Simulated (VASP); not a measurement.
# W19Se36 (a cell with a defect) in VASP: further runs

W19Se36 (a cell with a defect) is run at these levels: PBE; tasks: single point.

Program: VASP 6.6.1. These are calculated values, not measurements. Logs are shortened: lines on timing, memory, paths and dates and some standing lists are left out, and cuts for length are marked.

**1. The cell of the first run**

The cell holds a defect, 55 atoms: a = 9.750 Å, b = 9.750 Å, c = 12.826 Å, α = 90.00°, β = 90.00°, γ = 120.00°.

**2. Single point, PBE**

INCAR

```
PREC = Accurate ; ENCUT = 400
EDIFF = 1E-6 ; ISMEAR = -1
SIGMA = 0.01 ; LREAL = Auto
LASPH = T ; NELM = 120
ALGO = Normal ; ISIF = 2
LWAVE = F ; LCHARG = T
GGA = PE ; LELF = T
LVHAR = T ; NBANDS = 274
NELECT = 478.0 ; GGA_COMPAT = F
```

KPOINTS

```
Automatic mesh
0
Gamma
  1 1 1
  0.25 0.25 0.25
```

POSCAR

```
W19Se36
1.0
    9.7497821400      0.0000000800      0.0000000000
   -4.8748911500      8.4435589800      0.0000000000
    0.0000000000      0.0000000000     12.8261208300
W Se
19 36
Direct
    0.2222222200      0.1111111100      0.7500000000
    0.1111111100      0.2222222200      0.2500000000
    0.2222222200      0.4444444400      0.7500000000
    0.1111111100      0.5555555600      0.2500000000
    0.2222222200      0.7777777800      0.7500000000
    0.1111111100      0.8888888900      0.2500000000
    0.5555555600      0.1111111100      0.7500000000
    0.4444444400      0.2222222200      0.2500000000
    0.5555555600      0.4444444400      0.7500000000
    0.4444444400      0.5555555600      0.2500000000
    0.5555555600      0.7777777800      0.7500000000
    0.4444444400      0.8888888900      0.2500000000
    0.8888888900      0.1111111100      0.7500000000
    0.7777777800      0.2222222200      0.2500000000
    0.8888888900      0.4444444400      0.7500000000
    0.7777777800      0.5555555600      0.2500000000
    0.8888888900      0.7777777800      0.7500000000
    0.7777777800      0.8888888900      0.2500000000
    0.6666670000      0.6666670000      0.0000000000
    0.1111111100      0.2222222200      0.8799483400
    0.2222222200      0.1111111100      0.3799483400
    0.1111111100      0.2222222200      0.6200516600
    0.2222222200      0.1111111100      0.1200516600
    0.1111111100      0.5555555600      0.8799483400
    0.2222222200      0.4444444400      0.3799483400
    0.1111111100      0.5555555600      0.6200516600
    0.2222222200      0.4444444400      0.1200516600
    0.1111111100      0.8888888900      0.8799483400
    0.2222222200      0.7777777800      0.3799483400
    0.1111111100      0.8888888900      0.6200516600
    0.2222222200      0.7777777800      0.1200516600
    0.4444444400      0.2222222200      0.8799483400
    0.5555555600      0.1111111100      0.3799483400
    0.4444444400      0.2222222200      0.6200516600
    0.5555555600      0.1111111100      0.1200516600
    0.4444444400      0.5555555600      0.8799483400
    0.5555555600      0.4444444400      0.3799483400
    0.4444444400      0.5555555600      0.6200516600
    0.5555555600      0.4444444400      0.1200516600
    0.4444444400      0.8888888900      0.8799483400
    0.5555555600      0.7777777800      0.3799483400
    0.4444444400      0.8888888900      0.6200516600
    0.5555555600      0.7777777800      0.1200516600
    0.7777777800      0.2222222200      0.8799483400
    0.8888888900      0.1111111100      0.3799483400
    0.7777777800      0.2222222200      0.6200516600
    0.8888888900      0.1111111100      0.1200516600
    0.7777777800      0.5555555600      0.8799483400
    0.8888888900      0.4444444400      0.3799483400
    0.7777777800      0.5555555600      0.6200516600
    0.8888888900      0.4444444400      0.1200516600
    0.7777777800      0.8888888900      0.8799483400
    0.8888888900      0.7777777800      0.3799483400
    0.7777777800      0.8888888900      0.6200516600
    0.8888888900      0.7777777800      0.1200516600
```

Potentials or basis: VASP PAW PBE potentials, release 64 (W_sv, Se).

The run is started by

```
> cat potpaw_PBE.64/W_sv/POTCAR potpaw_PBE.64/Se/POTCAR > POTCAR
> mpirun -np 1 vasp_std > vasp.out
```

OUTCAR:

```text
PREC = Accurate
   ENCUT = 400
   EDIFF = 1E-6
   ISMEAR = -1
   LREAL = Auto
   LASPH = T
   NELM = 120
   ISIF = 2
   GGA = PE
   NELECT = 478.0

 ion  position               nearest neighbor table
   1  0.222  0.111  0.750-  32 2.51  34 2.51  28 2.51  30 2.51  20 2.51  22 2.51  17 3.25  13 3.25
                             3 3.25   5 3.25   9 3.25   7 3.25
   2  0.111  0.222  0.250-  45 2.51  47 2.51  25 2.51  27 2.51  21 2.51  23 2.51  18 3.25   8 3.25
                            14 3.25   6 3.25  10 3.25   4 3.25
   3  0.222  0.444  0.750-  36 2.51  38 2.51  20 2.51  22 2.51  24 2.51  26 2.51  13 3.25  15 3.25
                             1 3.25  11 3.25   9 3.25   5 3.25
   4  0.111  0.556  0.250-  49 2.51  51 2.51  29 2.51  31 2.51  25 2.51  27 2.51  12 3.25  10 3.25
                            16 3.25   6 3.25  14 3.25   2 3.25
   5  0.222  0.778  0.750-  40 2.51  42 2.51  24 2.51  26 2.51  28 2.51  30 2.51  17 3.25   1 3.25
                            15 3.25   7 3.25  11 3.25   3 3.25
   6  0.111  0.889  0.250-  53 2.51  55 2.51  21 2.51  23 2.51  29 2.51  31 2.51   8 3.25  16 3.25
                            12 3.25  18 3.25   4 3.25   2 3.25
   7  0.556  0.111  0.750-  44 2.51  46 2.51  40 2.51  42 2.51  32 2.51  34 2.51  15 3.25  13 3.25
                             9 3.25  11 3.25   5 3.25   1 3.25
   8  0.444  0.222  0.250-  21 2.51  23 2.51  37 2.51  39 2.51  33 2.51  35 2.51   6 3.25   2 3.25
                            12 3.25  16 3.25  14 3.25  10 3.25
   9  0.556  0.444  0.750-  48 2.51  50 2.51  32 2.51  34 2.51  36 2.51  38 2.51  15 3.25   7 3.25
[... 4 lines left out ...]
                             7 3.25   3 3.25   5 3.25   9 3.25
  12  0.444  0.889  0.250-  29 2.51  31 2.51  33 2.51  35 2.51  41 2.51  43 2.51   4 3.25   6 3.25
                            10 3.25   8 3.25  14 3.25  18 3.25
  13  0.889  0.111  0.750-  20 2.51  22 2.51  52 2.51  54 2.51  44 2.51  46 2.51   3 3.25  11 3.25
                             7 3.25   1 3.25  15 3.25  17 3.25
  14  0.778  0.222  0.250-  33 2.51  35 2.51  49 2.51  51 2.51  45 2.51  47 2.51   2 3.25  18 3.25
                            12 3.25   4 3.25   8 3.25  16 3.25
  15  0.889  0.444  0.750-  24 2.51  26 2.51  44 2.51  46 2.51  48 2.51  50 2.51   7 3.25   9 3.25
                             3 3.25  13 3.25   5 3.25  17 3.25
  16  0.778  0.556  0.250-  37 2.51  39 2.51  53 2.51  55 2.51  49 2.51  51 2.51   6 3.25   4 3.25
                            18 3.25   8 3.25  10 3.25  14 3.25
  17  0.889  0.778  0.750-  28 2.51  30 2.51  48 2.51  50 2.51  52 2.51  54 2.51   1 3.25  11 3.25
                             5 3.25  13 3.25   9 3.25  15 3.25
  18  0.778  0.889  0.250-  41 2.51  43 2.51  45 2.51  47 2.51  53 2.51  55 2.51   2 3.25   6 3.25
                            16 3.25  14 3.25  10 3.25  12 3.25
  19  0.667  0.667  0.000-  55 2.43  52 2.43  43 2.43  48 2.43  36 2.43  39 2.43
  20  0.111  0.222  0.880-  13 2.51   3 2.51   1 2.51
  21  0.222  0.111  0.380-   8 2.51   6 2.51   2 2.51
  22  0.111  0.222  0.620-  13 2.51   3 2.51   1 2.51
  23  0.222  0.111  0.120-   8 2.51   6 2.51   2 2.51
  24  0.111  0.556  0.880-  15 2.51   5 2.51   3 2.51
  25  0.222  0.444  0.380-  10 2.51   2 2.51   4 2.51
[... 8 lines left out ...]
  34  0.444  0.222  0.620-   1 2.51   9 2.51   7 2.51
  35  0.556  0.111  0.120-  14 2.51  12 2.51   8 2.51
  36  0.444  0.556  0.880-  19 2.43   3 2.51  11 2.51   9 2.51
[... 5 lines left out ...]
  42  0.444  0.889  0.620-   5 2.51   7 2.51  11 2.51
  43  0.556  0.778  0.120-  19 2.43  18 2.51  10 2.51  12 2.51
  44  0.778  0.222  0.880-   7 2.51  15 2.51  13 2.51
  45  0.889  0.111  0.380-   2 2.51  18 2.51  14 2.51
  46  0.778  0.222  0.620-   7 2.51  15 2.51  13 2.51
  47  0.889  0.111  0.120-   2 2.51  18 2.51  14 2.51
  48  0.778  0.556  0.880-  19 2.43   9 2.51  17 2.51  15 2.51
  49  0.889  0.444  0.380-   4 2.51  14 2.51  16 2.51
  50  0.778  0.556  0.620-   9 2.51  17 2.51  15 2.51
  51  0.889  0.444  0.120-   4 2.51  14 2.51  16 2.51
  52  0.778  0.889  0.880-  19 2.43  11 2.51  13 2.51  17 2.51
  53  0.889  0.778  0.380-   6 2.51  16 2.51  18 2.51
  54  0.778  0.889  0.620-  11 2.51  13 2.51  17 2.51
  55  0.889  0.778  0.120-  19 2.43   6 2.51  16 2.51  18 2.51

  LATTYP: Found a hexagonal cell.
 ALAT       =     9.7497821400
 C/A-ratio  =     1.3155289673

  Lattice vectors:

 A1 = (   9.7497821400,   0.0000000800,   0.0000000000)
 A2 = (  -4.8748911500,   8.4435589800,   0.0000000000)
 A3 = (   0.0000000000,   0.0000000000,  12.8261208300)

Analysis of symmetry for initial positions (statically):
=====================================================================
 Subroutine PRICEL returns:
 Original cell was already a primitive cell.

 Routine SETGRP: Setting up the symmetry group for a
 hexagonal supercell.

 Subroutine GETGRP returns: Found 12 space group operations
 (whereof  2 operations were pure point group operations)
 out of a pool of 24 trial point group operations.
[... 163 lines left out ...]
     0.102566394  0.059216736  0.000000000     1.000000000  0.000000000  0.000000000
    -0.000000001  0.118433471  0.000000000     0.000000000  1.000000000  0.000000000
     0.000000000  0.000000000  0.077965896     0.000000000  0.000000000  1.000000000

  Length of vectors
     0.118433471  0.118433471  0.077965896

  Shift w.r.t. Gamma in fractional coordinates (k-lattice)
     0.250000000  0.250000000  0.250000000

 Subroutine IBZKPT returns following result:
 ===========================================

 Found      1 irreducible k-points:

 Following reciprocal coordinates:
            Coordinates               Weight
  0.250000  0.250000  0.250000     12.000000
   k-points           NKPTS =      1   k-points in BZ     NKDIM =      1   number of bands    NBANDS=    274
   number of dos      NEDOS =    301   number of ions     NIONS =     55
   total plane-waves  NPLWV = 344064
   dimension x,y,z NGX =    64 NGY =   64 NGZ =   84
   dimension x,y,z NGXF=   128 NGYF=  128 NGZF=  168
   ions per type =              19  36
   NGX,Y,Z   is equivalent  to a cutoff of  10.91, 10.91, 10.89 a.u.
   NGXF,Y,Z  is equivalent  to a cutoff of  21.83, 21.83, 21.78 a.u.
 SYSTEM =  unknown system
   PREC   = accura    normal or accurate (medium, high low for compatibility)
   ISTART =      0    job   : 0-new  1-cont  2-samecut
   ICHARG =      2    charge: 1-file 2-atom 10-const
   ISPIN  =      1    spin polarized calculation?
   LNONCOLLINEAR =      F non collinear calculations
   LSORBIT =      F    spin-orbit coupling
   LASPH  =      T    aspherical Exc in radial PAW
   ENCUT  =  400.0 eV  29.40 Ry    5.42 a.u.  15.90 15.90 20.92*2*pi/ulx,y,z
   NELM   =    120;   NELMIN=  2; NELMDL= -5     # of ELM steps
   EDIFF  = 0.1E-05   stopping-criterion for ELM
   LREAL  =      T    real-space projection
   EDIFFG = 0.1E-04   stopping-criterion for IOM
   NSW    =      0    number of steps for IOM
   IBRION =     -1    ionic relax: 0-MD 1-quasi-New 2-CG
   NFREE  =      0    steps in history (QN), initial steepest desc. (CG)
   ISIF   =      2    stress and relaxation
   ISYM   =      2    0-nonsym 1-usesym 2-fastsym
   POTIM  = 0.5000    time-step for ionic-motion
   TEBEG  =    0.0;   TEEND  =   0.0 temperature during run
   PSTRESS=    0.0 pullay stress
   NELECT =     478.0000    total number of electrons
   NUPDOWN=      -1.0000    fix difference up-down
   EMIN   =  10.00;   EMAX   =-10.00  energy-range for DOS
   EFERMI =   0.00;   METHOD = LEGACY
   ISMEAR =    -1;   SIGMA  =   0.01  broadening in eV -4-tet -1-fermi 0-gaus
   EFERMI_NEDOS =   21; number of points for ismear=-14 and -15
   IALGO  =     38    algorithm
   IMIX   =      4    mixing-type and parameters
     AMIX     =   0.40;   BMIX     =  1.00
     AMIX_MAG =   1.60;   BMIX_MAG =  1.00
  volume/ion in A,a.u.               =      19.20       129.55
  Fermi-wavevector in a.u.,A,eV,Ry     =   1.257030  2.375442 21.498887  1.580124
  Thomas-Fermi vector in A             =   2.390709
   LORBIT       =      0    0 simple, 1 ext, 2 COOP (PROOUT), +10 PAW based schemes
   GGA     = PE    functional components
   LHFCALC =     F    Hartree Fock is set to
   AEXX    =    0.0000 exact exchange contribution
   IVDW    =     0    specifies the selected vdW correction
   LEPSILON=     F    determine dielectric tensor
   LRPA    =     F    only Hartree local field effects (RPA)
 non-spin polarized calculation
  energy-cutoff  :      400.00
  volume of cell :     1055.88
 maximum number of plane-waves:     19189
 NGX is ok and might be reduce to    64
   NGX = 31   NGY = 31   NGZ = 41

 number of electron     477.9999990 magnetization

 Free energy of the ion-electron system (eV)
  ---------------------------------------------------
  ext. energy  EPLUGINS =         0.00000000
  ---------------------------------------------------
  free energy    TOTEN  =      -421.46787730 eV

  energy without entropy =     -421.45557117  energy(sigma->0) =     -421.46172424

 E-fermi :   6.8519     XC(G=0): -11.0116

 val. band max:        6.8277887910   @ k =   0.2500   0.2500   0.2500
 cond. band min:       6.8786540157   @ k =   0.2500   0.2500   0.2500
 fundamental gap:      0.0508652247
 Fermi energy:         6.8518614870

 k-point     1 :       0.2500    0.2500    0.2500
  band No.  band energies     occupation
      1     -67.9801      2.00000
      2     -67.5509      2.00000
      3     -67.5509      2.00000
      4     -67.5463      2.00000
      5     -67.5463      2.00000
      6     -67.5463      2.00000
[... 243 lines left out ...]
    250       8.7307      0.00000
    251       8.7414      0.00000
 [bands above 251 left out]

------------------------ aborting loop because EDIFF is reached ----------------------------------------

  FORCE on cell =-STRESS in cart. coord.  units (eV):
  Direction    XX          YY          ZZ          XY          YZ          ZX
  --------------------------------------------------------------------------------------
  -------------------------------------------------------------------------------------
  Total       15.4065546     15.4065546     28.0088854     -0.0000000     -0.0000000     -0.0000000
  in kB       23.3776218     23.3776218     42.5001660     -0.0000000     -0.0000000     -0.0000000
  external PRESSURE =      29.7518032 kB  Pullay stress =       0.0000000 kB

 VOLUME and BASIS-vectors are now :
 -----------------------------------------------------------------------------
  energy-cutoff  :      400.00
  volume of cell :     1055.88
      direct lattice vectors                 reciprocal lattice vectors
     9.749782140  0.000000080  0.000000000     0.102566394  0.059216736  0.000000000
    -4.874891150  8.443558980  0.000000000    -0.000000001  0.118433471  0.000000000
     0.000000000  0.000000000 12.826120830     0.000000000  0.000000000  0.077965896

 POSITION                                       TOTAL-FORCE (eV/Angst)
 -----------------------------------------------------------------------------------
      1.62496      0.93817      9.61959        -0.130203      0.075173      0.142939
     -0.00000      1.87635      3.20653         0.130203     -0.075173     -0.142939
     -0.00000      3.75269      9.61959        -0.175964     -0.101593      0.133043
     -1.62496      4.69087      3.20653        -0.000000      0.150345     -0.142939
     -1.62496      6.56721      9.61959         0.000000     -0.150345      0.142939
     -3.24993      7.50539      3.20653         0.175964      0.101593     -0.133043
[... 47 lines left out ...]
      3.24993      7.50539      7.95286         0.000000     -0.016532     -0.797929
      4.87489      6.56721      1.53980         1.044694      0.603154     -0.069904
 -----------------------------------------------------------------------------------
    total drift:                               -0.001993     -0.004655     -0.000001

  FREE ENERGIE OF THE ION-ELECTRON SYSTEM (eV)
  ---------------------------------------------------
  free  energy   TOTEN  =      -421.4678773012 eV

  energy  without entropy=     -421.4555711709  energy(sigma->0) =     -421.46172424
```

Wall time 17 min (1 thread of Intel Xeon 8259CL, shared host); peak memory 0.74 GiB.

Results:

```
Free energy   : -421.4679 eV
Largest force : 1.208 eV/Å
```

Forces in eV/Å, atoms in the order of the input:
```
W   -0.130  0.075  0.143
W    0.130 -0.075 -0.143
W   -0.176 -0.102  0.133
W    0.000  0.150 -0.143
W    0.000 -0.150  0.143
W    0.176  0.102 -0.133
W    0.130  0.075  0.143
W    0.000 -0.203 -0.133
W    0.000 -0.573 -0.330
W   -0.497 -0.287  0.330
W   -0.497  0.287 -0.330
W   -0.176  0.102 -0.133
W    0.000  0.203  0.133
W   -0.130 -0.075 -0.143
W    0.176 -0.102  0.133
W    0.497 -0.287  0.330
W    0.497  0.287 -0.330
W    0.000  0.573  0.330
W    0.000  0.000  0.000
Se   0.085 -0.049  0.741
Se   0.080 -0.046  0.786
Se  -0.080  0.046 -0.786
Se  -0.085  0.049 -0.741
Se   0.000  0.098  0.741
Se   0.109  0.063  0.787
Se   0.000 -0.093 -0.786
Se  -0.100 -0.058 -0.769
Se   0.100  0.058  0.769
Se   0.000  0.093  0.786
Se  -0.109 -0.063 -0.787
Se   0.000 -0.098 -0.741
Se   0.000 -0.116  0.769
Se  -0.080 -0.046  0.786
Se   0.000  0.126 -0.787
Se   0.085  0.049 -0.741
Se  -1.045 -0.603  0.070
Se   0.000  0.017  0.798
Se   0.014  0.008 -0.798
Se   0.000 -1.206 -0.070
Se  -0.100  0.058  0.769
Se   0.014 -0.008  0.798
Se   0.109 -0.063 -0.787
Se  -1.045  0.603 -0.070
Se  -0.085 -0.049  0.741
Se   0.000 -0.126  0.787
Se   0.080  0.046 -0.786
Se   0.000  0.116 -0.769
Se   1.045 -0.603  0.070
Se  -0.109  0.063  0.787
Se  -0.014  0.008 -0.798
Se   0.100 -0.058 -0.769
Se   0.000  1.206  0.070
Se  -0.014 -0.008  0.798
Se   0.000 -0.017 -0.798
Se   1.045  0.603 -0.070
```

Levels at points of the mesh, in eV from the Fermi level:
| k point | band 237 | band 238 | band 239 | band 240 | band 241 | band 242 |
| --- | --- | --- | --- | --- | --- | --- |
| (0.25, 0.25, 0.25) | -0.61 | -0.48 | -0.02 | 0.03 | 0.04 | 0.88 |

Caveat: the k points lie up to 0.74 Å⁻¹ apart; the cell carries a net charge on a neutralising background, which shifts energy and pressure; the cell is charged against a uniform background, so pressure and absolute levels hang on convention; spin-orbit coupling is left out, which moves the levels of the heavy elements.

(Continued in part 2 of 2.)
